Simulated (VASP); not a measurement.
# SrSbPt (P-6m2) in VASP: further runs

The runs below take SrSbPt through single point, with r2SCAN.

Program: VASP 6.6.1. These are calculated values, not measurements. Logs are shortened: lines on timing, memory, paths and dates and some standing lists are left out, and cuts for length are marked.

## (1) The cell of the first run

It takes space group P-6m2 (No. 187, hexagonal). The conventional cell has a = 4.532 Å, b = 4.532 Å, c = 4.546 Å, α = 90.00°, β = 90.00°, γ = 120.00°. Sr (site symmetry -6m2) has 6 Sb at 3.47 Å and 6 Pt at 3.47 Å and 8 Sr at 4.53 to 4.55 Å within 4.6 Å. Sb (site symmetry -6m2) has 3 Pt at 2.62 Å and 6 Sr at 3.47 Å within 3.5 Å. Within 3.5 Å of Pt (site symmetry -6m2) lie 3 Sb at 2.62 Å and 6 Sr at 3.47 Å.

## (2) Single point, r2SCAN

Contents of POSCAR:

```
SrSbPt
1.0
    4.5315556246      0.0000000000      0.0000000000
   -2.2657778123      3.9244422896      0.0000000000
    0.0000000000      0.0000000000      4.5460703626
Sr Sb Pt
1 1 1
Direct
    0.0000000000      0.0000000000      0.0000000000
    0.6666666667      0.3333333333      0.5000000000
    0.3333333333      0.6666666667      0.5000000000
```

Contents of INCAR.step1:

```
PREC     = Accurate       # precision mode
ENCUT    = 520            # plane-wave cutoff, eV
ISMEAR   = 0              # smearing method
SIGMA    = 0.1            # smearing width, eV
LREAL    = False          # projectors in reciprocal space
LASPH    = True           # aspherical terms in the spheres
NELM     = 60             # most SCF steps
NBANDS   = 20             # bands
GGA      = PE             # functional
ALGO     = Normal         # electronic algorithm
EDIFF    = 1E-4           # SCF threshold, eV
LWAVE    = True           # write WAVECAR
LCHARG   = False          # write CHGCAR
```

Contents of INCAR.step2:

```
PREC     = Accurate       # precision mode
ENCUT    = 520            # plane-wave cutoff, eV
EDIFF    = 1E-6           # SCF threshold, eV
ISMEAR   = 0              # smearing method
SIGMA    = 0.1            # smearing width, eV
LREAL    = False          # projectors in reciprocal space
LASPH    = True           # aspherical terms in the spheres
NELM     = 60             # most SCF steps
ALGO     = Normal         # electronic algorithm
ISIF     = 2              # what is computed and relaxed
LWAVE    = False          # write WAVECAR
LCHARG   = True           # write CHGCAR
METAGGA  = R2SCAN         # meta-GGA
LMIXTAU  = True         
LELF     = True           # ELF
LVHAR    = True         
NBANDS   = 20             # bands
ISTART   = 1
```

Contents of KPOINTS:

```
regular mesh
0
Gamma
  12 12 10
```

Potentials or basis: VASP PAW PBE potentials, release 64 (Sr_sv, Sb, Pt).

Launch:

```
> cat potpaw_PBE.64/Sr_sv/POTCAR potpaw_PBE.64/Sb/POTCAR potpaw_PBE.64/Pt/POTCAR > POTCAR
> cp INCAR.step1 INCAR
> mpirun -np 1 vasp_std > vasp.out
> cp INCAR.step2 INCAR
> mpirun -np 1 vasp_std > vasp.out
```

OUTCAR:

```text
PREC = Accurate
   ENCUT = 520
   EDIFF = 1E-6
   ISMEAR = 0
   LREAL = False
   LASPH = True
   NELM = 60
   ISIF = 2
   METAGGA = R2SCAN
   ISTART = 1

 ion  position               nearest neighbor table
   1  0.000  0.000  0.000-   2 3.47   3 3.47   2 3.47   3 3.47   2 3.47   2 3.47   3 3.47   3 3.47
                             2 3.47   2 3.47   3 3.47   3 3.47
   2  0.667  0.333  0.500-   3 2.62   3 2.62   3 2.62   1 3.47   1 3.47   1 3.47   1 3.47   1 3.47
                             1 3.47
   3  0.333  0.667  0.500-   2 2.62   2 2.62   2 2.62   1 3.47   1 3.47   1 3.47   1 3.47   1 3.47
                             1 3.47

  LATTYP: Found a hexagonal cell.
 ALAT       =     4.5315556246
 C/A-ratio  =     1.0032030365

  Lattice vectors:

 A1 = (   4.5315556246,   0.0000000000,   0.0000000000)
 A2 = (  -2.2657778123,   3.9244422896,   0.0000000000)
 A3 = (   0.0000000000,   0.0000000000,   4.5460703626)

Analysis of symmetry for initial positions (statically):
=====================================================================
 Subroutine PRICEL returns:
 Original cell was already a primitive cell.

 Routine SETGRP: Setting up the symmetry group for a
 hexagonal supercell.

 Subroutine GETGRP returns: Found 12 space group operations
 (whereof 12 operations were pure point group operations)
 out of a pool of 24 trial point group operations.

The static configuration has the point symmetry D_3h.

Analysis of symmetry for dynamics (positions and initial velocities):
=====================================================================
 Subroutine PRICEL returns:
 Original cell was already a primitive cell.

 Routine SETGRP: Setting up the symmetry group for a
 hexagonal supercell.

 Subroutine GETGRP returns: Found 12 space group operations
 (whereof 12 operations were pure point group operations)
 out of a pool of 24 trial point group operations.

The dynamic configuration has the point symmetry D_3h.

 Subroutine INISYM returns: Found 12 space group operations
 (whereof 12 operations are pure point group operations),
 and found     1 'primitive' translations

----------------------------------------------------------------------------------------

                                     Primitive cell

  volume of cell :      80.8465

  direct lattice vectors                    reciprocal lattice vectors
[... 86 lines left out ...]
   LASPH  =      T    aspherical Exc in radial PAW
   ENCUT  =  520.0 eV  38.22 Ry    6.18 a.u.   8.43  8.43  8.45*2*pi/ulx,y,z
   NELM   =     60;   NELMIN=  2; NELMDL=  0     # of ELM steps
   EDIFF  = 0.1E-05   stopping-criterion for ELM
   LREAL  =      F    real-space projection
   EDIFFG = 0.1E-04   stopping-criterion for IOM
   NSW    =      0    number of steps for IOM
   IBRION =     -1    ionic relax: 0-MD 1-quasi-New 2-CG
   NFREE  =      0    steps in history (QN), initial steepest desc. (CG)
   ISIF   =      2    stress and relaxation
   ISYM   =      2    0-nonsym 1-usesym 2-fastsym
   POTIM  = 0.5000    time-step for ionic-motion
   TEBEG  =    0.0;   TEEND  =   0.0 temperature during run
   PSTRESS=    0.0 pullay stress
   NELECT =      25.0000    total number of electrons
   NUPDOWN=      -1.0000    fix difference up-down
   EMIN   =  10.00;   EMAX   =-10.00  energy-range for DOS
   EFERMI =   0.00;   METHOD = LEGACY
   ISMEAR =     0;   SIGMA  =   0.10  broadening in eV -4-tet -1-fermi 0-gaus
   EFERMI_NEDOS =   21; number of points for ismear=-14 and -15
   IALGO  =     38    algorithm
   IMIX   =      4    mixing-type and parameters
     AMIX     =   0.40;   BMIX     =  1.00
     AMIX_MAG =   1.60;   BMIX_MAG =  1.00
  volume/ion in A,a.u.               =      26.95       181.86
  Fermi-wavevector in a.u.,A,eV,Ry     =   1.107051  2.092023 16.674787  1.225562
  Thomas-Fermi vector in A             =   2.243560
   LORBIT       =      0    0 simple, 1 ext, 2 COOP (PROOUT), +10 PAW based schemes
   METAGGA = R2SCAN    functional components
   LHFCALC =     F    Hartree Fock is set to
   AEXX    =    0.0000 exact exchange contribution
   IVDW    =     0    specifies the selected vdW correction
   LEPSILON=     F    determine dielectric tensor
   LRPA    =     F    only Hartree local field effects (RPA)
 non-spin polarized calculation
 Gauss-broadening in eV      SIGMA  =   0.10
  energy-cutoff  :      520.00
  volume of cell :       80.85
 maximum number of plane-waves:      2213
 NGX is ok and might be reduce to    36
   NGX = 17   NGY = 17   NGZ = 17

 number of electron      25.0000002 magnetization

 Free energy of the ion-electron system (eV)
  ---------------------------------------------------
  ext. energy  EPLUGINS =         0.00000000
  ---------------------------------------------------
  free energy    TOTEN  =       -95.57344209 eV

  energy without entropy =      -95.56836942  energy(sigma->0) =      -95.57090575

 E-fermi :   5.4442     XC(G=0): -10.4692

 val. band max:        5.4049828904   @ k =   0.3333   0.0833   0.1000
 cond. band min:       5.4776092254   @ k =   0.4167   0.1667   0.2000
 fundamental gap:      0.0726263350
 Fermi energy:         5.4442109374

 k-point     1 :       0.0000    0.0000    0.0000
  band No.  band energies     occupation
      1     -31.1000      2.00000
      2     -12.4862      2.00000
      3     -12.4862      2.00000
      4     -12.4789      2.00000
      5      -5.3544      2.00000
      6       0.9164      2.00000
[... 541 lines left out ...]
     19      11.3062      0.00000
     20      12.4249      0.00000

 [... further k-points ...]

------------------------ aborting loop because EDIFF is reached ----------------------------------------

  FORCE on cell =-STRESS in cart. coord.  units (eV):
  Direction    XX          YY          ZZ          XY          YZ          ZX
  --------------------------------------------------------------------------------------
  -------------------------------------------------------------------------------------
  Total        0.0079166      0.0079166      0.0527449      0.0000000      0.0000000      0.0000000
  in kB        0.1568872      0.1568872      1.0452720      0.0000000      0.0000000      0.0000000
  external PRESSURE =       0.4530155 kB  Pullay stress =       0.0000000 kB

 VOLUME and BASIS-vectors are now :
 -----------------------------------------------------------------------------
  energy-cutoff  :      520.00
  volume of cell :       80.85
      direct lattice vectors                 reciprocal lattice vectors
     4.531555625  0.000000000  0.000000000     0.220674771  0.127406638  0.000000000
    -2.265777812  3.924442290  0.000000000     0.000000000  0.254813277  0.000000000
     0.000000000  0.000000000  4.546070363     0.000000000  0.000000000  0.219970198

 POSITION                                       TOTAL-FORCE (eV/Angst)
 -----------------------------------------------------------------------------------
      0.00000      0.00000      0.00000        -0.000000      0.000000      0.000000
      2.26578      1.30815      2.27304         0.000000     -0.000000      0.000000
     -0.00000      2.61629      2.27304        -0.000000      0.000000      0.000000
 -----------------------------------------------------------------------------------
    total drift:                               -0.000000      0.000000     -0.000000

  FREE ENERGIE OF THE ION-ELECTRON SYSTEM (eV)
  ---------------------------------------------------
  free  energy   TOTEN  =       -95.5734420870 eV

  energy  without entropy=      -95.5683694176  energy(sigma->0) =      -95.57090575
```

OUTCAR.step1:

```text
PREC = Accurate
   ENCUT = 520
   ISMEAR = 0
   LREAL = False
   LASPH = True
[... 781 lines left out ...]
      0.00000      0.00000      0.00000         0.000000      0.000000      0.000000
      2.26578      1.30815      2.27304        -0.000000      0.000000      0.000000
     -0.00000      2.61629      2.27304         0.000000      0.000000      0.000000
 -----------------------------------------------------------------------------------
    total drift:                               -0.000000      0.000000     -0.000000

  FREE ENERGIE OF THE ION-ELECTRON SYSTEM (eV)
  ---------------------------------------------------
  free  energy   TOTEN  =       -14.7095286776 eV

  energy  without entropy=      -14.7041224563  energy(sigma->0) =      -14.70682557
```

It took 7 min on 1 thread of Intel Xeon Platinum 8375C at 2.90GHz (Ice Lake), shared host; peak memory 0.38 GiB.

Results:

```yaml
Free_energy: -95.5734 eV
Pressure: 0.0 GPa
Band_gap_on_the_k_mesh: zero (an odd number of electrons rules out a gap without spin polarisation)
```

Stress tensor (GPa, compression positive):
```
0.02 0.00 0.00
0.00 0.02 0.00
0.00 0.00 0.10
```

Levels at points of the mesh, in eV from the Fermi level:
```tsv
k point	band 8	band 9	band 10	band 11	band 12	band 13	band 14	band 15	band 16	band 17
(0.00, 0.00, 0.00)	-3.03	-2.53	-2.53	-0.98	1.24	1.26	1.26	2.87	5.03	5.03
(0.50, 0.00, 0.00)	-3.35	-2.89	-2.71	-2.65	-0.70	0.32	2.01	4.22	4.47	5.26
(0.00, 0.00, 0.50)	-3.79	-2.68	-2.68	-2.01	2.36	2.36	2.42	3.74	3.74	4.13
(0.50, 0.00, 0.50)	-3.47	-2.66	-2.62	-2.01	-1.23	-0.68	0.74	4.03	5.77	5.77
```

Caveat: the PAW data sets were made with another functional, which shifts forces and pressure a little; spin-orbit coupling is left out, which moves the levels of the heavy elements.

## (3) Single point, r2SCAN

This run uses another cell than the first one, of 27.04 Å³/atom.

Contents of POSCAR:

```
SrSbPt
1.0
    4.5279710960      0.0000000000      0.0000000000
   -2.2639855480      3.9213379967      0.0000000000
    0.0000000000      0.0000000000      4.5684879320
Sr Sb Pt
1 1 1
Direct
    0.0000000000      0.0000000000      0.0000000000
    0.6666666667      0.3333333333      0.5000000000
    0.3333333333      0.6666666667      0.5000000000
```

Contents of INCAR.step1:

```
  PREC = Accurate
  ENCUT = 520
  ISMEAR = -1
  SIGMA = 0.15
  LREAL = F
  LASPH = T
  NELM = 100
  NBANDS = 20
  GGA = PE
  ALGO = Normal
  EDIFF = 1E-4
  LWAVE = T
  LCHARG = F
```

Contents of INCAR.step2:

```
  PREC = Accurate
  ENCUT = 520
  EDIFF = 1E-6
  ISMEAR = -1
  SIGMA = 0.15
  LREAL = F
  LASPH = T
  NELM = 100
  ALGO = Normal
  ISIF = 2
  LWAVE = F
  LCHARG = F
  METAGGA = R2SCAN
  LMIXTAU = T
  NBANDS = 20
  ISTART = 1
```

KPOINTS is that of step 2.

Potentials or basis: VASP PAW PBE potentials, release 64 (Sr_sv, Sb, Pt).

Launch:

```
> cat potpaw_PBE.64/Sr_sv/POTCAR potpaw_PBE.64/Sb/POTCAR potpaw_PBE.64/Pt/POTCAR > POTCAR
> cp INCAR.step1 INCAR
> mpirun -np 1 vasp_std > vasp.out
> cp INCAR.step2 INCAR
> mpirun -np 1 vasp_std > vasp.out
```

Run time: 6 min. Hardware: 1 thread of Intel Xeon Platinum 8375C at 2.90GHz (Ice Lake), shared host; peak memory 0.38 GiB.

Results (log left out):

| Quantity | Value |
| --- | --- |
| Free energy | -95.6192 eV |
| Pressure | 0.0 GPa |
| Band gap on the k mesh | zero (an odd number of electrons rules out a gap without spin polarisation) |

Stress tensor (GPa, compression positive):
```
0.01 0.00 0.00
0.00 0.01 0.00
0.00 0.00 0.10
```

Levels at points of the mesh, in eV from the Fermi level:
```
           k point  band 10  band 11  band 12  band 13  band 14  band 15  band 16  band 17
(0.00, 0.00, 0.00)    -2.60    -1.08     1.20     1.21     1.21     2.77     4.95     4.95
(0.50, 0.00, 0.00)    -2.78    -2.72    -0.76     0.23     1.94     4.11     4.38     5.17
(0.00, 0.00, 0.50)    -2.75    -2.09     2.31     2.31     2.36     3.68     3.68     4.05
(0.50, 0.00, 0.50)    -2.69    -2.09    -1.29    -0.74     0.67     3.96     5.66     5.71
```

Caveat: the PAW data sets were made with another functional, which shifts forces and pressure a little; spin-orbit coupling is left out, which moves the levels of the heavy elements.

The gap in the log of VASP goes by the Fermi energy; the results here count the filled bands.